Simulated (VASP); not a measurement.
# What goes wrong when CoTe is relaxed with a bad input, part 2 of 2

Aim: see how common mistakes in a VASP relaxation show up, on CoTe. The starting structure is a measured crystal structure from the Crystallography Open Database. The first relaxation on each setting starts from this cell expanded by 3 % in volume.

VASP 6.6.1.

Results so far: reference 16.70 Å³ an atom; the cell held fixed (ISIF = 2) 18.05 Å³ an atom.

The database entry behind the starting cell differs from later determinations by our own check (0.1 to 0.3 % short, probably kX units), so it need not match the best structure at ambient conditions.

**5. Relaxation with a smearing far too wide**

Level of this step: PBEsol, spin-polarised from an antiferromagnetic start; plane waves and PAW (Te, Co) (VASP).

A slip made on purpose: a smearing far too wide. Against step 2 the input has ISMEAR = 0 and SIGMA = 2 (also changed: NELM).

INCAR

```
SYSTEM = CoTe
PREC = Accurate
ENCUT = 450
EDIFF = 1E-06
NELM = 60
ISMEAR = 0
SIGMA = 2
LREAL = .FALSE.
ALGO = Normal
GGA = PS
NBANDS = 23
ISPIN = 2
MAGMOM = 0 0 2 -2
LMAXMIX = 4
LORBIT = 11
LWAVE = .FALSE.
LCHARG = .FALSE.
KPAR = 4
IBRION = 2
NSW = 50
ISIF = 3
EDIFFG = -0.004
```

POSCAR

```
CoTe
1.0
    3.9244777499      0.0000000000      0.0000000000
   -1.9622388750      3.3986974280      0.0000000000
    0.0000000000      0.0000000000      5.4130727585
Te Co
2 2
Direct
    0.6666666667      0.3333333333      0.7500000000
    0.3333333333      0.6666666667      0.2500000000
    0.0000000000      0.0000000000      0.5000000000
    0.0000000000      0.0000000000      0.0000000000
```

KPOINTS

```
Automatic mesh
0
Gamma
10 10 8
0 0 0
```

Potentials, in the order of the species: Te and Co (PBE family, release 64).

Command:

```
> mpirun -np 4 vasp_std
```

The log of the run:

```text
[... set-up lines as in an earlier step ...]
 entering main loop
       N       E                     dE             d eps       ncg     rms          rms(c)
DAV:   1     0.166436297842E+03    0.16644E+03   -0.11208E+04  6448   0.116E+03
DAV:   2    -0.165918425416E+02   -0.18303E+03   -0.17336E+03  6580   0.267E+02
DAV:   3    -0.277651662133E+02   -0.11173E+02   -0.10664E+02  8105   0.775E+01
DAV:   4    -0.280882805703E+02   -0.32311E+00   -0.32252E+00  7931   0.128E+01
[...]
DAV:  13    -0.268514430628E+02    0.11238E-04   -0.84251E-05  8863   0.110E-01    0.368E-02
DAV:  14    -0.268514377855E+02    0.52774E-05   -0.35071E-05  7662   0.709E-02    0.199E-02
DAV:  15    -0.268514369197E+02    0.86576E-06   -0.33177E-06  6432   0.243E-02
   1 F= -.26851437E+02 E0= -.23191911E+02  d E =-.268514E+02  mag=     0.0000
[... from here on, the cycles between the ionic steps are left out ...]
   2 F= -.26900795E+02 E0= -.22975096E+02  d E =-.493584E-01  mag=     0.0000
   3 F= -.26909796E+02 E0= -.23061156E+02  d E =-.583588E-01  mag=    -0.0000
   4 F= -.26909788E+02 E0= -.23057532E+02  d E =-.583511E-01  mag=     0.0000
   5 F= -.26915198E+02 E0= -.23071020E+02  d E =-.540952E-02  mag=     0.0000
   6 F= -.26920632E+02 E0= -.23089921E+02  d E =-.108438E-01  mag=    -0.0000
   7 F= -.26921280E+02 E0= -.23096515E+02  d E =-.114918E-01  mag=     0.0000
[...]
reached required accuracy - stopping structural energy minimisation
```

Run time: 2.4 min. Hardware: 4 MPI ranks of Intel Xeon Platinum 8488C (Sapphire Rapids), shared host; peak memory 1.2 GiB.

OUTCAR, selected parts (step 5):

```text
  Total        0.0026921      0.0026921      0.0074799     -0.0000000      0.0000000      0.0000000
  in kB        0.0569335      0.0569335      0.1581863     -0.0000000      0.0000000      0.0000000
  external PRESSURE =       0.0906844 kB  Pullay stress =       0.0000000 kB

 POSITION                                       TOTAL-FORCE (eV/Angst)
 -----------------------------------------------------------------------------------
      2.02665      1.17009      3.99345         0.000000     -0.000000      0.000000
     -0.00000      2.34018      1.33115        -0.000000      0.000000     -0.000000
     -0.00000      0.00000      2.66230        -0.000000      0.000000      0.000000
      0.00000      0.00000      0.00000         0.000000      0.000000      0.000000
 -----------------------------------------------------------------------------------
    total drift:                               -0.000000      0.000000      0.000000

  FREE ENERGIE OF THE ION-ELECTRON SYSTEM (eV)
  ---------------------------------------------------
  free  energy   TOTEN  =       -26.9212798726 eV

  energy  without entropy=      -19.2717501341  energy(sigma->0) =      -23.09651500

 magnetization (x)
# of ion       s       p       d       tot
------------------------------------------
    1        0.000   0.000   0.000   0.000
    2        0.000   0.000   0.000   0.000
    3       -0.000   0.000  -0.000  -0.000
    4        0.000  -0.000   0.000   0.000
--------------------------------------------------
tot          0.000   0.000   0.000   0.000

[... 2 parts as in an earlier step ...]

[... 2 further parts left out ...]
[key lines of the parts left out:]
E-fermi :   9.3445
```

With a smearing far too wide the cell ends at 18.940 Å³ an atom, +13.41 % from the reference.

**6. Relaxation with too few ionic steps**

A slip made on purpose: too few ionic steps. Against step 2 the input has NSW = 2 (also changed: NELM).

Edit INCAR of step 5 so:

```diff
@@ -5,4 +5,4 @@
 NELM = 60
-ISMEAR = 0
-SIGMA = 2
+ISMEAR = 1
+SIGMA = 0.15
 LREAL = .FALSE.
@@ -19,3 +19,3 @@
 IBRION = 2
-NSW = 50
+NSW = 2
 ISIF = 3
```

POSCAR is that of step 5.

KPOINTS is that of step 5.

Command:

```
> mpirun -np 4 vasp_std
```

The log of the run:

```text
[... set-up lines as in an earlier step ...]
 entering main loop
       N       E                     dE             d eps       ncg     rms          rms(c)
[... 19 cycles as in an earlier step ...]
   1 F= -.22868495E+02 E0= -.22868629E+02  d E =-.228685E+02  mag=     0.0000
[...]
N       E                     dE             d eps       ncg     rms          rms(c)
DAV:   1    -0.294837563020E+02   -0.66153E+01   -0.83341E+01  7154   0.116E+02    0.234E+01
DAV:   2    -0.365683563048E+02   -0.70846E+01   -0.91425E+01  7256   0.152E+02    0.278E+01
DAV:   3    -0.229852017825E+02    0.13583E+02   -0.43456E+01  7448   0.121E+02    0.685E+00
DAV:   4    -0.230659013999E+02   -0.80700E-01   -0.37987E+00  6916   0.989E+00    0.412E+00
[...]
DAV:   9    -0.228971689549E+02    0.62994E-04   -0.33823E-04  9627   0.178E-01    0.917E-02
DAV:  10    -0.228971637418E+02    0.52131E-05   -0.21820E-05  7259   0.407E-02    0.311E-02
DAV:  11    -0.228971634125E+02    0.32926E-06   -0.64179E-07  4781   0.648E-03
   2 F= -.22897163E+02 E0= -.22897458E+02  d E =-.286685E-01  mag=     0.0000
 trial-energy change:   -0.028668  1 .order    0.011318   -0.556473    0.579109
 step:   0.5425(harm=  0.4900)  dis= 0.00000  next Energy=   -23.025813 (dE=-0.157E+00)
```

The job ended after 62 s (4 MPI ranks; peak memory 1.2 GiB).

OUTCAR, selected parts (step 6):

```text
  Total        4.3487551      4.3487551      3.7342330     -0.0000000     -0.0000000      0.0000000
  in kB      111.4914424    111.4914424     95.7365986     -0.0000000     -0.0000000      0.0000000
  external PRESSURE =     106.2398278 kB  Pullay stress =       0.0000000 kB

 POSITION                                       TOTAL-FORCE (eV/Angst)
 -----------------------------------------------------------------------------------
      1.87778      1.08413      3.83722         0.000000      0.000000      0.000000
     -0.00000      2.16827      1.27907        -0.000000     -0.000000      0.000000
      0.00000      0.00000      2.55815         0.000000      0.000000      0.000000
      3.75555      0.00000      0.00000         0.000000      0.000000      0.000000
 -----------------------------------------------------------------------------------
    total drift:                               -0.000000      0.000000      0.000000

  FREE ENERGIE OF THE ION-ELECTRON SYSTEM (eV)
  ---------------------------------------------------
  free  energy   TOTEN  =       -22.8971634125 eV

  energy  without entropy=      -22.8980472961  energy(sigma->0) =      -22.89745804

 magnetization (x)
# of ion       s       p       d       tot
------------------------------------------
    1        0.000   0.000   0.000   0.000
    2        0.000   0.000   0.000   0.000
    3       -0.000  -0.000   0.000  -0.000
    4        0.000   0.000  -0.000   0.000
--------------------------------------------------
tot          0.000   0.000   0.000   0.000

[... 1 part as in an earlier step ...]

[... 2 further parts left out ...]
[key lines of the parts left out:]
E-fermi :  12.1812
```

The relaxation used up its 2 ionic steps (NSW) before forces and stress met EDIFFG.

**7. Relaxation with spin polarisation switched off**

A slip made on purpose: spin polarisation switched off. Against step 2 the input has no ISPIN and no MAGMOM (also changed: NBANDS and LMAXMIX). This run starts from the cell of an earlier relaxation, which isn't shown; the restart sets up the plane waves anew.

INCAR

```
SYSTEM = CoTe
PREC = Accurate
ENCUT = 450
EDIFF = 1E-06
NELM = 100
ISMEAR = 1
SIGMA = 0.15
LREAL = .FALSE.
ALGO = Normal
GGA = PS
NBANDS = 21
LORBIT = 11
LWAVE = .FALSE.
LCHARG = .FALSE.
KPAR = 4
IBRION = 2
NSW = 50
ISIF = 3
EDIFFG = -0.004
```

POSCAR

```
CoTe
1.0
    3.8532790287      0.0000000000      0.0000000000
   -1.9266395144      3.3370375268      0.0000000000
    0.0000000000      0.0000000000      5.2015481436
Te Co
2 2
Direct
    0.6666666667      0.3333333333      0.7500000000
    0.3333333333      0.6666666667      0.2500000000
    0.0000000000      0.0000000000      0.5000000000
    0.0000000000      0.0000000000      0.0000000000
```

KPOINTS is that of step 6.

Command:

```
> mpirun -np 4 vasp_std
```

The log of the run:

```text
[... set-up lines as in an earlier step ...]
 entering main loop
       N       E                     dE             d eps       ncg     rms          rms(c)
DAV:   1     0.178339071333E+03    0.17834E+03   -0.11492E+04  2940   0.130E+03
DAV:   2    -0.127227151615E+02   -0.19106E+03   -0.18261E+03  2965   0.295E+02
DAV:   3    -0.238166690664E+02   -0.11094E+02   -0.10605E+02  3570   0.850E+01
DAV:   4    -0.241844469492E+02   -0.36778E+00   -0.36624E+00  3465   0.150E+01
[...]
DAV:  12    -0.230318429792E+02   -0.33289E-04   -0.35423E-04  3250   0.133E-01    0.167E-01
DAV:  13    -0.230318275045E+02    0.15475E-04   -0.16839E-05  4543   0.425E-02    0.865E-02
DAV:  14    -0.230318275692E+02   -0.64644E-07   -0.50463E-06  3083   0.133E-02
   1 F= -.23031828E+02 E0= -.23031955E+02  d E =-.230318E+02
[... from here on, the cycles between the ionic steps are left out ...]
   2 F= -.23031891E+02 E0= -.23032020E+02  d E =-.638869E-04
   3 F= -.23031287E+02 E0= -.23031414E+02  d E =0.541047E-03
   4 F= -.23031879E+02 E0= -.23032006E+02  d E =-.511954E-04
   5 F= -.23031888E+02 E0= -.23032015E+02  d E =-.599989E-04
   6 F= -.23031890E+02 E0= -.23032017E+02  d E =-.619389E-04
   7 F= -.23031890E+02 E0= -.23032018E+02  d E =-.626734E-04
   8 F= -.23031890E+02 E0= -.23032018E+02  d E =-.628748E-04
[...]
reached required accuracy - stopping structural energy minimisation
```

The job ended after 54 s (4 MPI ranks; peak memory 0.86 GiB).

From OUTCAR (step 7):

```text
  Total        0.0115855      0.0115855      0.0131402     -0.0000000      0.0000000      0.0000000
  in kB        0.2779610      0.2779610      0.3152597     -0.0000000      0.0000000      0.0000000
  external PRESSURE =       0.2903939 kB  Pullay stress =       0.0000000 kB

 POSITION                                       TOTAL-FORCE (eV/Angst)
 -----------------------------------------------------------------------------------
      1.92567      1.11178      3.89898        -0.000000      0.000000      0.000000
     -0.00000      2.22357      1.29966         0.000000     -0.000000      0.000000
     -0.00000      0.00000      2.59932        -0.000000     -0.000000      0.000000
     -0.00000      0.00000      5.19864        -0.000000     -0.000000      0.000000
 -----------------------------------------------------------------------------------
    total drift:                                0.000000     -0.000000      0.000000

  FREE ENERGIE OF THE ION-ELECTRON SYSTEM (eV)
  ---------------------------------------------------
  free  energy   TOTEN  =       -23.0318904440 eV

  energy  without entropy=      -23.0322734008  energy(sigma->0) =      -23.03201810

[... 1 part as in an earlier step ...]

[... 3 further parts left out ...]
[key lines of the parts left out:]
E-fermi :  11.0496
```

With spin polarisation switched off the cell ends at 16.695 Å³ an atom, -0.03 % from the reference.

**8. The runs compared**

| run | ended | volume (Å³/atom) | change (%) | pressure left (GPa) | core minutes |
| --- | --- | --- | --- | --- | --- |
| reference | converged | 16.7 | - | 0.0 | 19.4 |
| a cutoff far too low | stopped by VASP | - | - | - | 0.653 |
| the cell held fixed (ISIF = 2) | converged | 18.05 | 8.09 | -8.64 | 3.33 |
| a smearing far too wide | converged | 18.94 | 13.41 | 0.01 | 9.6 |
| too few ionic steps | not converged | - | - | - | 4.13 |
| spin polarisation switched off | converged | 16.695 | -0.03 | 0.03 | 8.2 |

Core minutes are wall time times ranks, summed over the relaxations behind a row (those for a bulk modulus apart), on shared hosts.

**9. Summary of results**

| Quantity | Value |
| --- | --- |
| volume of the reference | 16.70 Å³/atom |
| volume against the reference, the cell held fixed (ISIF = 2) | +8.09 % |
| volume against the reference, a smearing far too wide | +13.41 % |
| volume against the reference, spin polarisation switched off | -0.03 % |
| run with a cutoff far too low | stopped by VASP |
| run with too few ionic steps | not converged |

**Reading.** VASP stopped by itself in the run with a cutoff far too low. The run with too few ionic steps didn't converge. Finished, but with signs in the output that stand out against the reference: the cell held fixed (ISIF = 2), with the volume kept at the input's, +8.1 % from the reference (signs: a stress of up to 10.1 GPa); a smearing far too wide, with the volume changed by +13.4 % (signs: 4.7 GPa at the first ionic step (of the first relaxations, not shown; reference: -8.6 GPa) and a large entropy term in the energy). Little came of spin polarisation switched off in this material. The reference holds hardly any moment itself, so leaving spin out changes little against it; other magnetic starts weren't tried. The reference was restarted once and some of the runs with a slip weren't, so their cells may not have settled fully. Further runs on this material are not shown.

[Lines on the potential files, build, host, timing and source positions are cut from VASP's logs without a mark.]

[Logs are printed without paths, hosts, clocks, repeated set-up lines and the standing remarks that a program may print on its own settings, such as how far it seeks lower states.]

[Hosts, paths, dates, database ids (printed as entryN), source tags and the programs' standing remarks are cut or masked in the printed files.]
